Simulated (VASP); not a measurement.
# KPtO3 (P4/mmm) in VASP: single point with LDA

Aim: the single point of KPtO3 with LDA.

Everything below comes from runs of VASP 6.6.1. Logs are shortened: lines on timing, memory, paths and dates and some standing lists are left out, and cuts for length are marked.

### 1 The cell of the first run

It takes space group P4/mmm (No. 123, tetragonal). Conventional cell: a = 3.921 Å, b = 3.921 Å, c = 4.164 Å, α = 90.00°, β = 90.00°, γ = 90.00°. Within 3.7 Å of K (site symmetry 4/mmm) lie 12 O at 2.77 to 2.86 Å and 8 Pt at 3.47 Å. Within 2.6 Å of Pt (site symmetry 4/mmm) lie 6 O at 1.96 to 2.08 Å. Within 2.6 Å of O (site symmetry mmm) lie 2 Pt at 1.96 Å. Within 2.9 Å of O (site symmetry 4/mmm) lie 2 Pt at 2.08 Å and 4 K at 2.77 Å and 8 O at 2.86 Å.

### 2 Single point, LDA, collinear spin, ferromagnetic start (strained)

Contents of INCAR:

```
PREC = Accurate
ENCUT = 520
EDIFF = 1E-6
ISMEAR = 0
SIGMA = 0.1
LREAL = F
LASPH = T
NELM = 150
ALGO = Normal
ISIF = 2
LWAVE = F
LCHARG = F
ISPIN = 2
MAGMOM = 0 0.65 0.33 0.33 0.33
LORBIT = 11
LMAXMIX = 4
GGA = CA
NBANDS = 30
```

Contents of KPOINTS:

```
regular mesh
0
Gamma
  10 10 10
```

Contents of POSCAR:

```
KPtO3
1.0
    3.9213769001      0.0000000000      0.0000000000
    0.0000000000      3.9213769001      0.0000000000
    0.0000000000      0.0000000000      4.1641615601
K Pt O
1 1 3
Direct
    0.5000000000      0.5000000000      0.5000000000
    0.0000000000      0.0000000000      0.0000000000
    0.0000000000      0.5000000000      0.0000000000
    0.5000000000      0.0000000000      0.0000000000
    0.0000000000      0.0000000000      0.5000000000
```

Potentials or basis: VASP PAW LDA potentials, release 64 (K_sv, Pt, O).

Launch:

```console
$ cat potpaw_LDA.64/K_sv/POTCAR potpaw_LDA.64/Pt/POTCAR potpaw_LDA.64/O/POTCAR > POTCAR
$ mpirun -np 1 vasp_std > vasp.out
```

OUTCAR:

```text
PREC = Accurate
   ENCUT = 520
   EDIFF = 1E-6
   ISMEAR = 0
   LREAL = F
   LASPH = T
   NELM = 150
   ISIF = 2
   ISPIN = 2
   LORBIT = 11
   GGA = CA

 ion  position               nearest neighbor table
   1  0.500  0.500  0.500-   5 2.77   5 2.77   5 2.77   5 2.77   4 2.86   4 2.86   4 2.86   4 2.86
                             3 2.86   3 2.86   3 2.86   3 2.86   2 3.47   2 3.47   2 3.47   2 3.47
   2  0.000  0.000  0.000-   3 1.96   4 1.96   3 1.96   4 1.96   5 2.08   5 2.08   1 3.47   1 3.47
                             1 3.47   1 3.47   1 3.47   1 3.47   1 3.47   1 3.47
   3  0.000  0.500  0.000-   2 1.96   2 1.96   1 2.86   1 2.86   1 2.86   1 2.86
   4  0.500  0.000  0.000-   2 1.96   2 1.96   1 2.86   1 2.86   1 2.86   1 2.86
   5  0.000  0.000  0.500-   2 2.08   2 2.08   1 2.77   1 2.77   1 2.77   1 2.77

  LATTYP: Found a simple tetragonal cell.
 ALAT       =     3.9213769001
 C/A-ratio  =     1.0619131153

  Lattice vectors:

 A1 = (   3.9213769001,   0.0000000000,   0.0000000000)
 A2 = (   0.0000000000,   3.9213769001,   0.0000000000)
 A3 = (   0.0000000000,   0.0000000000,   4.1641615601)

Analysis of symmetry for initial positions (statically):
=====================================================================
 Subroutine PRICEL returns:
 Original cell was already a primitive cell.

 Routine SETGRP: Setting up the symmetry group for a
 simple tetragonal supercell.

 Subroutine GETGRP returns: Found 16 space group operations
 (whereof 16 operations were pure point group operations)
 out of a pool of 16 trial point group operations.

The static configuration has the point symmetry D_4h.

Analysis of symmetry for dynamics (positions and initial velocities):
=====================================================================
 Subroutine PRICEL returns:
 Original cell was already a primitive cell.

 Routine SETGRP: Setting up the symmetry group for a
 simple tetragonal supercell.

 Subroutine GETGRP returns: Found 16 space group operations
 (whereof 16 operations were pure point group operations)
 out of a pool of 16 trial point group operations.

The dynamic configuration has the point symmetry D_4h.

Analysis of structural, dynamic, and magnetic symmetry:
=====================================================================
 Subroutine PRICEL returns:
 Original cell was already a primitive cell.

 Routine SETGRP: Setting up the symmetry group for a
 simple tetragonal supercell.

 Subroutine GETGRP returns: Found 16 space group operations
 (whereof 16 operations were pure point group operations)
 out of a pool of 16 trial point group operations.

The overall configuration has the point symmetry D_4h.

 Subroutine INISYM returns: Found 16 space group operations
 (whereof 16 operations are pure point group operations),
 and found     1 'primitive' translations

----------------------------------------------------------------------------------------

                                     Primitive cell

  volume of cell :      64.0331

  direct lattice vectors                    reciprocal lattice vectors
     3.921376900  0.000000000  0.000000000     0.255012468  0.000000000  0.000000000
     0.000000000  3.921376900  0.000000000     0.000000000  0.255012468  0.000000000
     0.000000000  0.000000000  4.164161560     0.000000000  0.000000000  0.240144381

  length of vectors
     3.921376900  3.921376900  4.164161560     0.255012468  0.255012468  0.240144381

  position of ions in fractional coordinates (direct lattice)
     0.500000000  0.500000000  0.500000000
     0.000000000  0.000000000  0.000000000
     0.000000000  0.500000000  0.000000000
     0.500000000  0.000000000  0.000000000
     0.000000000  0.000000000  0.500000000

  ion indices of the primitive-cell ions
   primitive index   ion index
                 1           1
                 2           2
                 3           3
                 4           4
                 5           5

----------------------------------------------------------------------------------------

 KPOINTS: regular mesh

[... 28 lines left out ...]
  0.400000  0.000000  0.000000      4.000000
  0.500000  0.000000  0.000000      2.000000
[... 16 lines left out ...]
  0.100000  0.000000  0.100000      8.000000
  0.200000  0.000000  0.100000      8.000000
 [... further k-points ...]
   k-points           NKPTS =    126   k-points in BZ     NKDIM =    126   number of bands    NBANDS=     30
   number of dos      NEDOS =    301   number of ions     NIONS =      5
   total plane-waves  NPLWV =  28800
   dimension x,y,z NGX =    30 NGY =   30 NGZ =   32
   dimension x,y,z NGXF=    60 NGYF=   60 NGZF=   64
   ions per type =               1   1   3
   NGX,Y,Z   is equivalent  to a cutoff of  12.72, 12.72, 12.78 a.u.
   NGXF,Y,Z  is equivalent  to a cutoff of  25.44, 25.44, 25.55 a.u.
 SYSTEM =  unknown system
   PREC   = accura    normal or accurate (medium, high low for compatibility)
   ISTART =      0    job   : 0-new  1-cont  2-samecut
   ICHARG =      2    charge: 1-file 2-atom 10-const
   ISPIN  =      2    spin polarized calculation?
   LNONCOLLINEAR =      F non collinear calculations
   LSORBIT =      F    spin-orbit coupling
   LASPH  =      T    aspherical Exc in radial PAW
   ENCUT  =  520.0 eV  38.22 Ry    6.18 a.u.   7.29  7.29  7.74*2*pi/ulx,y,z
   NELM   =    150;   NELMIN=  2; NELMDL= -5     # of ELM steps
   EDIFF  = 0.1E-05   stopping-criterion for ELM
   LREAL  =      F    real-space projection
   EDIFFG = 0.1E-04   stopping-criterion for IOM
   NSW    =      0    number of steps for IOM
   IBRION =     -1    ionic relax: 0-MD 1-quasi-New 2-CG
   NFREE  =      0    steps in history (QN), initial steepest desc. (CG)
   ISIF   =      2    stress and relaxation
   ISYM   =      2    0-nonsym 1-usesym 2-fastsym
   POTIM  = 0.5000    time-step for ionic-motion
   TEBEG  =    0.0;   TEEND  =   0.0 temperature during run
   PSTRESS=    0.0 pullay stress
   NELECT =      37.0000    total number of electrons
   NUPDOWN=      -1.0000    fix difference up-down
   EMIN   =  10.00;   EMAX   =-10.00  energy-range for DOS
   EFERMI =   0.00;   METHOD = LEGACY
   ISMEAR =     0;   SIGMA  =   0.10  broadening in eV -4-tet -1-fermi 0-gaus
   EFERMI_NEDOS =   21; number of points for ismear=-14 and -15
   IALGO  =     38    algorithm
   IMIX   =      4    mixing-type and parameters
     AMIX     =   0.40;   BMIX     =  1.00
     AMIX_MAG =   1.60;   BMIX_MAG =  1.00
  volume/ion in A,a.u.               =      12.81        86.42
  Fermi-wavevector in a.u.,A,eV,Ry     =   1.363559  2.576752 25.297206  1.859292
  Thomas-Fermi vector in A             =   2.489951
   LORBIT       =     11    0 simple, 1 ext, 2 COOP (PROOUT), +10 PAW based schemes
   GGA     = CA    functional components
   LHFCALC =     F    Hartree Fock is set to
   AEXX    =    0.0000 exact exchange contribution
   IVDW    =     0    specifies the selected vdW correction
   LEPSILON=     F    determine dielectric tensor
   LRPA    =     F    only Hartree local field effects (RPA)
 spin polarized calculation
 Gauss-broadening in eV      SIGMA  =   0.10
  energy-cutoff  :      520.00
  volume of cell :       64.03
 maximum number of plane-waves:      1742
 NGX is ok and might be reduce to    30
   NGX = 15   NGY = 15   NGZ = 15

 number of electron      37.0000004 magnetization       0.0422920

 number of electron      37.0000004 magnetization      -0.0376960

 Free energy of the ion-electron system (eV)
  ---------------------------------------------------
  ext. energy  EPLUGINS =         0.00000000
  ---------------------------------------------------
  free energy    TOTEN  =       -28.90996097 eV

  energy without entropy =      -28.86847701  energy(sigma->0) =      -28.88921899

 E-fermi :   2.9254     XC(G=0): -11.3808

 val. band max:        2.9254145541   @ k =   0.4000   0.0000   0.2000
 cond. band min:       2.9254477367   @ k =   0.2000   0.1000   0.4000
 fundamental gap:      0.0000331826
 Fermi energy:         2.9254360924

 spin component 1

 k-point     1 :       0.0000    0.0000    0.0000
  band No.  band energies     occupation
      1     -24.2758      1.00000
      2     -15.6505      1.00000
      3     -14.8830      1.00000
      4     -13.7870      1.00000
      5      -8.1443      1.00000
      6      -8.0327      1.00000
[... 781 lines left out ...]
     29      17.1947      0.00000
     30      18.0405      0.00000

 [... further k-points ...]

 spin component 2

 k-point     1 :       0.0000    0.0000    0.0000
  band No.  band energies     occupation
      1     -24.2771      1.00000
      2     -15.6047      1.00000
      3     -14.8221      1.00000
      4     -13.9414      1.00000
      5      -8.1434      1.00000
      6      -8.0354      1.00000
[... 781 lines left out ...]
     29      17.1948      0.00000
     30      18.0313      0.00000

 [... further k-points ...]

------------------------ aborting loop because EDIFF is reached ----------------------------------------

  FORCE on cell =-STRESS in cart. coord.  units (eV):
  Direction    XX          YY          ZZ          XY          YZ          ZX
  --------------------------------------------------------------------------------------
  -------------------------------------------------------------------------------------
  Total       -2.7321675     -2.7321675     -4.4458507      0.0000000     -0.0000000      0.0000000
  in kB      -68.3617481    -68.3617481   -111.2399313      0.0000000     -0.0000000      0.0000000
  external PRESSURE =     -82.6544758 kB  Pullay stress =       0.0000000 kB

 VOLUME and BASIS-vectors are now :
 -----------------------------------------------------------------------------
  energy-cutoff  :      520.00
  volume of cell :       64.03
      direct lattice vectors                 reciprocal lattice vectors
     3.921376900  0.000000000  0.000000000     0.255012468  0.000000000  0.000000000
     0.000000000  3.921376900  0.000000000     0.000000000  0.255012468  0.000000000
     0.000000000  0.000000000  4.164161560     0.000000000  0.000000000  0.240144381

 POSITION                                       TOTAL-FORCE (eV/Angst)
 -----------------------------------------------------------------------------------
      1.96069      1.96069      2.08208         0.000000      0.000000      0.000000
      0.00000      0.00000      0.00000         0.000000      0.000000      0.000000
      0.00000      1.96069      0.00000         0.000000      0.000000      0.000000
      1.96069      0.00000      0.00000         0.000000      0.000000      0.000000
      0.00000      0.00000      2.08208         0.000000      0.000000      0.000000
 -----------------------------------------------------------------------------------
    total drift:                                0.000000     -0.000000      0.000000

  FREE ENERGIE OF THE ION-ELECTRON SYSTEM (eV)
  ---------------------------------------------------
  free  energy   TOTEN  =       -28.9099609651 eV

  energy  without entropy=      -28.8684770119  energy(sigma->0) =      -28.88921899

 total charge

# of ion       s       p       d       tot
------------------------------------------
    1        1.958   5.569   0.045   7.571
    2        0.618   0.842   7.718   9.179
    3        1.551   3.380   0.000   4.931
    4        1.551   3.380   0.000   4.931
    5        1.562   3.317   0.000   4.879
--------------------------------------------------
tot          7.239  16.488   7.764  31.491

 magnetization (x)

# of ion       s       p       d       tot
------------------------------------------
    1        0.000  -0.001  -0.000  -0.001
    2        0.000   0.000   0.001   0.001
    3        0.001   0.039   0.000   0.040
    4        0.001   0.039   0.000   0.040
    5       -0.002  -0.108   0.000  -0.110
--------------------------------------------------
tot         -0.000  -0.031   0.001  -0.031
```

Wall time 11 min (1 thread of Intel Xeon Platinum 8488C (Sapphire Rapids), shared host); peak memory 0.43 GiB.

What came out:

* Free energy: -28.9100 eV
* Pressure: -8.3 GPa
* Net moment: -0.04 μB per cell
* Site moments: K -0.00; Pt +0.00; O +0.04, -0.11 (each value once) μB
* Valence electrons inside the program's atomic spheres: K 7.57; Pt 9.18; O 4.93, 4.88 (each value once)

Caveat: the cell differs from its parent crystal (strained); the cell stands under tension; spin-orbit coupling is left out, which moves the levels of the heavy elements.
